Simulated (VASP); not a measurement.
**Band-edge properties of GaN**

Aim: the gap of GaN, the masses at its band edges and their response to strain. The start is a computed cell from the Materials Project.

Method: LDA; plane waves and PAW (Ga_d, N), in the first sound run; inputs show where later runs differ, in VASP 6.6.1.

## 1. Starting point

It takes space group Fm-3m (No. 225, cubic). The conventional cell has a = 4.270 Å, b = 4.270 Å, c = 4.270 Å, α = 90.00°, β = 90.00°, γ = 90.00°. Ga has 6 N at 2.14 Å nearest. Nearest to N lie 6 Ga at 2.14 Å. Farther neighbours and most contacts between anions are not listed.

Coordinates:

```cif
data_structure
_symmetry_space_group_name_H-M 'Fm-3m'
_symmetry_Int_Tables_number 225
_cell_length_a 4.2705
_cell_length_b 4.2705
_cell_length_c 4.2705
_cell_angle_alpha 90.000
_cell_angle_beta 90.000
_cell_angle_gamma 90.000
_cell_volume 77.88
loop_
_atom_site_label
_atom_site_type_symbol
_atom_site_symmetry_multiplicity
_atom_site_Wyckoff_symbol
_atom_site_fract_x
_atom_site_fract_y
_atom_site_fract_z
_atom_site_occupancy
Ga1 Ga 4 a 0.00000 0.00000 0.00000 1
N1 N 4 b 0.50000 0.00000 0.00000 1
```

## 2. Relaxation of the atoms

The cell is kept as given; the atoms are relaxed first, so that no residual force shifts the band edges.

INCAR reads:

```
SYSTEM = GaN
PREC = Accurate
ENCUT = 520
EDIFF = 1E-06
NELM = 100
ISMEAR = 0
SIGMA = 0.02
LREAL = .FALSE.
ALGO = Normal
GGA = CA
NBANDS = 15
LORBIT = 11
LWAVE = .FALSE.
LCHARG = .FALSE.
KPAR = 4
IBRION = 2
NSW = 40
ISIF = 2
EDIFFG = -0.005
```

POSCAR reads:

```
GaN
1.0
    0.0000000000      2.1352350000      2.1352350000
    2.1352350000      0.0000000000      2.1352350000
    2.1352350000      2.1352350000      0.0000000000
Ga N
1 1
Direct
    0.0000000000      0.0000000000      0.0000000000
    0.5000000000      0.5000000000      0.5000000000
```

KPOINTS reads:

```
Automatic mesh
0
Gamma
12 12 12
0 0 0
```

Potentials, in the order of the species: Ga_d and N (LDA family, release 64).

The run is started by

```console
$ mpirun -np 4 vasp_std
```

Log:

```text
[banner, memory and clock lines left out]
running    4 mpi-ranks, on    1 nodes
 distrk:  each k-point on    1 cores,    4 groups
 distr:  one band on    1 cores,    1 groups

 POSCAR found type information on POSCAR GaN
 POSCAR found :  2 types and       2 ions
 LDA part: xc-table for (Slater(with rela. corr.)+CA(PZ))
 , standard interpolation
 POSCAR, INCAR and KPOINTS ok, starting setup
 FFT: planning ... GRIDC
 FFT: planning ... GRID_SOFT
 FFT: planning ... GRID
 WAVECAR not read
 entering main loop
       N       E                     dE             d eps       ncg     rms          rms(c)
DAV:   1     0.743196602844E+02    0.74320E+02   -0.93579E+03  2448   0.222E+03
DAV:   2    -0.997291195155E+01   -0.84293E+02   -0.78297E+02  2468   0.328E+02
DAV:   3    -0.147655349455E+02   -0.47926E+01   -0.47715E+01  2356   0.663E+01
DAV:   4    -0.148099630742E+02   -0.44428E-01   -0.44415E-01  2739   0.666E+00
DAV:   5    -0.148104601822E+02   -0.49711E-03   -0.49710E-03  2525   0.666E-01    0.704E+00
DAV:   6    -0.130976723951E+02    0.17128E+01   -0.47100E+00  3032   0.420E+01    0.242E+00
DAV:   7    -0.130646600777E+02    0.33012E-01   -0.18361E-01  2461   0.531E+00    0.147E+00
DAV:   8    -0.130403274421E+02    0.24333E-01   -0.49459E-02  2521   0.225E+00    0.522E-01
DAV:   9    -0.130387049769E+02    0.16225E-02   -0.60777E-03  2700   0.146E+00    0.136E-01
DAV:  10    -0.130386515246E+02    0.53452E-04   -0.55102E-04  2539   0.239E-01    0.582E-02
DAV:  11    -0.130386453714E+02    0.61532E-05   -0.24309E-05  2655   0.530E-02    0.479E-03
DAV:  12    -0.130386455352E+02   -0.16379E-06   -0.13853E-06  2245   0.174E-02
   1 F= -.13038646E+02 E0= -.13038646E+02  d E =-.130386E+02
 curvature:   0.00 expect dE= 0.000E+00 dE for cont linesearch  0.000E+00
 trial: gam= 0.00000 g(F)=  0.416E-59 g(S)=  0.000E+00 ort = 0.000E+00 (trialstep = 0.100E+01)
 search vector abs. value=  0.100E-09
 reached required accuracy - stopping structural energy minimisation
```

The job ended after 3.2 s (4 MPI ranks of Intel Xeon Platinum 8488C (Sapphire Rapids), shared host; peak memory 0.52 GiB; 9.9 s of CPU time).

Lines that name or quote the potential files are left out of all logs, and their timing lines are given in words.

Parts of OUTCAR (step 2):

```text
ion  position               nearest neighbor table
   1  0.000  0.000  0.000-   2 2.14   2 2.14   2 2.14   2 2.14   2 2.14   2 2.14
   2  0.500  0.500  0.500-   1 2.14   1 2.14   1 2.14   1 2.14   1 2.14   1 2.14

  LATTYP: Found a face centered cubic cell.
 ALAT       =     4.2704700000

 Subroutine GETGRP returns: Found 48 space group operations
 (whereof 48 operations were pure point group operations)

The static configuration has the point symmetry O_h .

 Found     72 irreducible k-points:

   k-points           NKPTS =     72   k-points in BZ     NKDIM =     72   number of bands    NBANDS=     15

   dimension x,y,z NGX =    24 NGY =   24 NGZ =   24
   dimension x,y,z NGXF=    48 NGYF=   48 NGZF=   48

   ENCUT  =  520.0 eV  38.22 Ry    6.18 a.u.   5.61  5.61  5.61*2*pi/ulx,y,z

   NELECT =      18.0000    total number of electrons

 k-points in reciprocal lattice and weights: Automatic mesh
   0.00000000  0.00000000  0.00000000       0.001
   0.08333333  0.00000000  0.00000000       0.005
   0.16666667  0.00000000  0.00000000       0.005
   0.25000000  0.00000000  0.00000000       0.005
   0.33333333  0.00000000  0.00000000       0.005
   0.41666667  0.00000000  0.00000000       0.005
   0.50000000  0.00000000  0.00000000       0.002
   0.08333333  0.08333333  0.00000000       0.003
   0.16666667  0.08333333  0.00000000       0.014
[...]
-0.33333333  0.50000000  0.16666667       0.007
  -0.25000000  0.50000000  0.25000000       0.003

 average (electrostatic) potential at core
       1 -63.2799       2 -59.9008

 E-fermi :   7.3973

 k-point     1 :       0.0000    0.0000    0.0000
  band No.  band energies     occupation
    ...
      5      -6.7240      2.00000
      6      -6.7240      2.00000
      7       6.7977      2.00000
      8       6.7977      2.00000
      9       6.7977      2.00000
     10       9.2449      0.00000
     11      21.7661      0.00000
     12      21.7661      0.00000
     13      21.7661      0.00000
     14      22.3818      0.00000
    ...

 k-point     2 :       0.0833    0.0000    0.0000
  band No.  band energies     occupation
    ...
      5      -6.7326      2.00000
      6      -6.7326      2.00000
      7       5.9014      2.00000
      8       6.8117      2.00000
      9       6.8117      2.00000
     10       9.9901      0.00000
     11      19.7132      0.00000
     12      21.0058      0.00000
     13      21.0058      0.00000
     14      22.5463      0.00000
    ...

 k-point     3 :       0.1667    0.0000    0.0000
  band No.  band energies     occupation
    ...
      5      -6.7329      2.00000
      6      -6.7329      2.00000
      7       4.2881      2.00000
      8       6.8546      2.00000
      9       6.8546      2.00000
     10      11.1098      0.00000
     11      17.7831      0.00000
     12      19.5690      0.00000
     13      19.5690      0.00000
     14      22.3622      0.00000
    ...

  Total       -1.5263601     -1.5263601     -1.5263601      0.0000000      0.0000000      0.0000000
  in kB     -125.6031563   -125.6031563   -125.6031563      0.0000000      0.0000000      0.0000000
  external PRESSURE =    -125.6031563 kB  Pullay stress =       0.0000000 kB

  energy-cutoff  :      520.00
  volume of cell :       19.47
      direct lattice vectors                 reciprocal lattice vectors
     0.000000000  2.135235000  2.135235000    -0.234166263  0.234166263  0.234166263
     2.135235000  0.000000000  2.135235000     0.234166263 -0.234166263  0.234166263
     2.135235000  2.135235000  0.000000000     0.234166263  0.234166263 -0.234166263

 POSITION                                       TOTAL-FORCE (eV/Angst)
 -----------------------------------------------------------------------------------
      0.00000      0.00000      0.00000         0.000000      0.000000      0.000000
      2.13524      2.13524      2.13524        -0.000000     -0.000000     -0.000000
 -----------------------------------------------------------------------------------
    total drift:                                0.000000     -0.000000     -0.000000

  FREE ENERGIE OF THE ION-ELECTRON SYSTEM (eV)
  ---------------------------------------------------
  free  energy   TOTEN  =       -13.0386455352 eV

  energy  without entropy=      -13.0386455352  energy(sigma->0) =      -13.03864554

 reached required accuracy - stopping structural energy minimisation

 total charge
# of ion       s       p       d       tot
------------------------------------------
    1        0.728   0.722  10.175  11.625
    2        1.229   2.432   0.000   3.661
--------------------------------------------------
tot          1.957   3.154  10.175  15.286

[... 3 further parts left out ...]
```

CONTCAR:

```
GaN
   1.00000000000000
     0.0000000000000000    2.1352350000000002    2.1352350000000002
     2.1352350000000002    0.0000000000000000    2.1352350000000002
     2.1352350000000002    2.1352350000000002    0.0000000000000000
  Ga              N
     1     1
Direct
     0.0000000000000000    0.0000000000000000    0.0000000000000000
     0.5000000000000000    0.5000000000000000    0.5000000000000000
```

The gap is read on the k-mesh alone, so it is an upper bound where the band edges lie off the mesh. The run keeps the 48 symmetry operations of its start, so it cannot find a distortion of lower symmetry.

The forces vanish from the start, and no atom moves.

This step gave:

| Item | Value |
| --- | --- |
| SCF cycles | 12 |
| electrons | 18 |
| bands | 15 |
| irreducible k-points | 72 |
| symmetry operations | 48 |
| free energy (TOTEN) | -13.04 eV |
| Fermi energy | 7.397 eV |
| pressure | -12.56 GPa |
| metallic | no |
| valence top at k | -0.1667, 0.1667, 0 |
| conduction bottom at k | 0.5, 0.5, 0 |
| least direct gap at k | 0, 0, 0 |
| gap on the k-mesh | 0.2154 eV |
| least direct gap on the k-mesh | 2.447 eV |

## 3. Bands on a dense mesh

A dense even mesh and a path are solved together, since either alone can miss a band edge.

Changes to INCAR since step 2:

```diff
@@ -10,3 +10,3 @@
 GGA = CA
-NBANDS = 15
+NBANDS = 21
 LORBIT = 11
@@ -15,5 +15,2 @@
 KPAR = 4
-IBRION = 2
-NSW = 40
 ISIF = 2
-EDIFFG = -0.005
```

POSCAR is that of step 2.

KPOINTS reads:

```
Automatic mesh
0
Gamma
16 16 16
0 0 0
```

KPOINTS_OPT reads:

```
Line mode
24
Line-mode
Reciprocal
  0.00000000   0.00000000   0.00000000 GAMMA
  0.50000000   0.00000000   0.50000000 X

  0.50000000   0.00000000   0.50000000 X
  0.50000000   0.25000000   0.75000000 W

  0.50000000   0.25000000   0.75000000 W
  0.37500000   0.37500000   0.75000000 K

  0.37500000   0.37500000   0.75000000 K
  0.00000000   0.00000000   0.00000000 GAMMA

  0.00000000   0.00000000   0.00000000 GAMMA
  0.50000000   0.50000000   0.50000000 L

  0.50000000   0.50000000   0.50000000 L
  0.62500000   0.25000000   0.62500000 U

  0.62500000   0.25000000   0.62500000 U
  0.50000000   0.25000000   0.75000000 W

  0.50000000   0.25000000   0.75000000 W
  0.50000000   0.50000000   0.50000000 L

  0.50000000   0.50000000   0.50000000 L
  0.37500000   0.37500000   0.75000000 K

  0.62500000   0.25000000   0.62500000 U
  0.50000000   0.00000000   0.50000000 X
```

The run is started by

```console
$ mpirun -np 4 vasp_std
```

Log:

```text
[... set-up lines as in an earlier step ...]
 entering main loop
       N       E                     dE             d eps       ncg     rms          rms(c)
DAV:   1     0.972654505474E+02    0.97265E+02   -0.83025E+03  7485   0.160E+03
DAV:   2    -0.687811483755E+01   -0.10414E+03   -0.94362E+02  6329   0.321E+02
DAV:   3    -0.147260829304E+02   -0.78480E+01   -0.77614E+01  7055   0.641E+01
DAV:   4    -0.148099564024E+02   -0.83873E-01   -0.83846E-01  6898   0.684E+00
DAV:   5    -0.148104692234E+02   -0.51282E-03   -0.51281E-03  7265   0.535E-01    0.704E+00
DAV:   6    -0.130963236062E+02    0.17141E+01   -0.30276E+00  8953   0.300E+01    0.239E+00
DAV:   7    -0.130655744420E+02    0.30749E-01   -0.17548E-01  6642   0.386E+00    0.149E+00
DAV:   8    -0.130412979027E+02    0.24277E-01   -0.49277E-02  7289   0.168E+00    0.636E-01
DAV:   9    -0.130387540250E+02    0.25439E-02   -0.54692E-03  6803   0.969E-01    0.150E-01
DAV:  10    -0.130387205989E+02    0.33426E-04   -0.48305E-04  7177   0.145E-01    0.113E-01
DAV:  11    -0.130387077153E+02    0.12884E-04   -0.18314E-05  7184   0.332E-02    0.202E-02
DAV:  12    -0.130387076506E+02    0.64669E-07   -0.20714E-07  5503   0.408E-03
   1 F= -.13038708E+02 E0= -.13038708E+02  d E =-.174136E-16
 Start KPOINTS_OPT (optional k-point list driver)
k-point batch [1-145\240]
       N       E                     dE             ncg
DAV:   1     0.816731933829E+04   -0.86066E+05     7498
DAV:   2    -0.712549909250E+04   -0.15293E+05     6305
DAV:   3    -0.826980046681E+04   -0.11443E+04     7112
DAV:   4    -0.828172047097E+04   -0.11920E+02     6937
DAV:   5    -0.828178789148E+04   -0.67421E-01     7074
DAV:   6    -0.828178916826E+04   -0.12768E-02     7307
DAV:   7    -0.828178919960E+04   -0.31345E-04     7073
DAV:   8    -0.828178920046E+04   -0.85493E-06     5381
k-point batch [146-240\240]
       N       E                     dE             ncg
DAV:   1     0.341604513633E+05   -0.75452E+05     4910
DAV:   2     0.242834916095E+05   -0.98770E+04     4135
DAV:   3     0.235439500440E+05   -0.73954E+03     4747
DAV:   4     0.235361309804E+05   -0.78191E+01     4620
DAV:   5     0.235360858109E+05   -0.45170E-01     4812
DAV:   6     0.235360849279E+05   -0.88298E-03     4743
DAV:   7     0.235360849042E+05   -0.23730E-04     4839
DAV:   8     0.235360849036E+05   -0.56917E-06     3630
```

Run time: 12 s. Hardware: 4 MPI ranks; peak memory 0.78 GiB; 46 s of CPU time.

From OUTCAR (step 3):

```text
The static configuration has the point symmetry O_h .

 Found    145 irreducible k-points:

   k-points           NKPTS =    145   k-points in BZ     NKDIM =    145   number of bands    NBANDS=     21

   NELECT =      18.0000    total number of electrons

 E-fermi :   7.4111

 k-point     1 :       0.0000    0.0000    0.0000
  band No.  band energies     occupation
    ...
      5      -6.7242      2.00000
      6      -6.7242      2.00000
      7       6.7972      2.00000
      8       6.7972      2.00000
      9       6.7972      2.00000
     10       9.2445      0.00000
     11      21.7661      0.00000
     12      21.7661      0.00000
     13      21.7661      0.00000
     14      22.3818      0.00000
    ...

 k-point     2 :       0.0625    0.0000    0.0000
  band No.  band energies     occupation
    ...
      5      -6.7294      2.00000
      6      -6.7294      2.00000
      7       6.2419      2.00000
      8       6.8050      2.00000
      9       6.8050      2.00000
     10       9.7157      0.00000
     11      20.2785      0.00000
     12      21.3025      0.00000
     13      21.3025      0.00000
     14      22.5727      0.00000
    ...

  Total       -1.5148747     -1.5148747     -1.5148747     -0.0000000      0.0000000     -0.0000000
  in kB     -124.6580292   -124.6580292   -124.6580292     -0.0000000      0.0000000     -0.0000000
  external PRESSURE =    -124.6580292 kB  Pullay stress =       0.0000000 kB

 POSITION                                       TOTAL-FORCE (eV/Angst)
 -----------------------------------------------------------------------------------
      0.00000      0.00000      0.00000         0.000000      0.000000      0.000000
      2.13524      2.13524      2.13524         0.000000     -0.000000      0.000000
 -----------------------------------------------------------------------------------
    total drift:                                0.000000     -0.000000     -0.000000

  FREE ENERGIE OF THE ION-ELECTRON SYSTEM (eV)
  ---------------------------------------------------
  free  energy   TOTEN  =       -13.0387076506 eV

  energy  without entropy=      -13.0387076506  energy(sigma->0) =      -13.03870765

[... 7 parts as in an earlier step ...]

[... 6 further parts left out ...]
```

Numbers from this step:

```
bands                             : 21
irreducible k-points              : 145
Fermi energy                      : 7.411 eV
pressure                          : -12.47 GPa
least gap on mesh and path        : 0.2124 eV
least direct gap on mesh and path : 2.447 eV
valence top at k                  : 0.1793, 0.1793, 0.3587
```

Electronic bands along the path, in eV, zero at the valence-band top; v1 is the highest filled band, c1 the lowest empty one:

| point | v3 | v2 | v1 | c1 | c2 |
| --- | --- | --- | --- | --- | --- |
| Γ | -0.51 | -0.51 | -0.51 | 1.94 | 14.46 |
| 0.48 of the way | -3.59 | -1.69 | -1.69 | 4.43 | 8.65 |
| X | -6.95 | -2.97 | -2.97 | 0.21 | 7.72 |
| 0.48 of the way | -6.51 | -3.98 | -3.67 | 2.19 | 8.49 |
| W | -5.22 | -5.22 | -4.66 | 4.73 | 9.44 |
| 0.48 of the way | -5.79 | -5.49 | -3.29 | 3.92 | 8.95 |
| K | -6.01 | -5.71 | -2.08 | 2.83 | 8.69 |
| 0.48 of the way | -5.14 | -2.56 | -0.03 | 6.06 | 7.75 |
| Γ | -0.51 | -0.51 | -0.51 | 1.94 | 14.46 |
| 0.48 of the way | -4.52 | -0.39 | -0.39 | 4.51 | 9.37 |
| L | -8.19 | -0.18 | -0.18 | 4.52 | 8.71 |
| 0.48 of the way | -7.66 | -2.55 | -0.91 | 5.10 | 6.97 |
| U | -6.01 | -5.71 | -2.08 | 2.83 | 8.69 |
| 0.48 of the way | -5.82 | -5.53 | -3.13 | 3.79 | 8.91 |
| W | -5.22 | -5.22 | -4.66 | 4.73 | 9.44 |
| 0.52 of the way | -7.48 | -2.88 | -1.47 | 5.50 | 6.70 |
| L | -8.19 | -0.18 | -0.18 | 4.52 | 8.71 |
| 0.52 of the way | -7.56 | -2.86 | -1.01 | 4.88 | 7.19 |
| K | -6.01 | -5.71 | -2.08 | 2.83 | 8.69 |
| jump to U | -6.01 | -5.71 | -2.08 | 2.83 | 8.69 |
| 0.48 of the way | -6.69 | -4.21 | -2.71 | 1.35 | 8.18 |
| X | -6.95 | -2.97 | -2.97 | 0.21 | 7.72 |

Of the projections kept (Ga, N), the largest for each band there; the rest of the weight can lie on other orbitals:

| point | v3 | v2 | v1 | c1 | c2 |
| --- | --- | --- | --- | --- | --- |
| Γ | N 0.88 | N 0.88 | N 0.88 | N 0.52 | Ga 1.00 |
| X | N 0.52 | N 0.70 | N 0.70 | Ga 0.90 | Ga 1.00 |
| W | N 0.56 | N 0.56 | Ga 0.65 | Ga 0.54 | Ga 0.88 |
| K | N 0.53 | Ga 0.61 | N 0.71 | Ga 0.79 | N 0.55 |
| Γ | N 0.88 | N 0.88 | N 0.88 | N 0.52 | Ga 1.00 |
| L | Ga 0.69 | N 0.83 | N 0.83 | Ga 0.62 | Ga 1.00 |

The electronic bands as a text plot (rows in eV, shown from -8.0 to 6.2 only):

```
    5.9 |                    +                        +
    5.3 |                  +  +            ++       ++ +  +
    4.7 |   +        ++               +++++       ++    ++ +
    4.1 |  + +         +  +    +     +       +   +          +
    3.5 |           +    +      +   +         + +
    2.9 | +             +                      +             +
    2.3 |+    +                  + +                          +
    1.7 |      +   +              +
    1.1 |                                                      +
    0.6 |       + +                                             +
    0.0 |        +          *****      ****             **
   -0.6 |**                *    *******    **         ** **
   -1.2 | ***             *    *   *       * *       *     *
   -1.8 |    *           *    *               **      *   * **
   -2.4 |  *  **        *    *  *   *       *       *         *
   -3.0 |   *   ***            *                *    *     *   **
   -3.6 |          *   *    *        *       *     *
   -4.2 |    *      *      *  *                  *  *       *  *
   -4.8 |     *      **               *       *   **
   -5.3 |      *     ***  *  *                  ***          **
   -5.9 |           *  ***  *                  **  *         *
   -6.5 |       *  *      **           *      *               **
   -7.1 |        **                     *    *      *       *   *
   -7.7 |                                  **        **   **
         Γ       X    W  K        Γ      L     U  W     L   K|U X
```

At -12.5 GPa the cell is away from the equilibrium volume of this level: left free, it would shrink.

(Continued in part 2 of 8.)

[Lines on the potential files, build, host, timing and source positions are cut from VASP's logs without a mark.]

[Logs are printed without paths, hosts, clocks, repeated set-up lines and the standing remarks that a program may print on its own settings, such as how far it seeks lower states.]

[Hosts, paths, dates, database ids (printed as entryN), source tags and the programs' standing remarks are cut or masked in the printed files.]

[In band tables of VASP the shares of atoms and orbitals are scaled to a sum of 1 inside the atoms' spheres.]
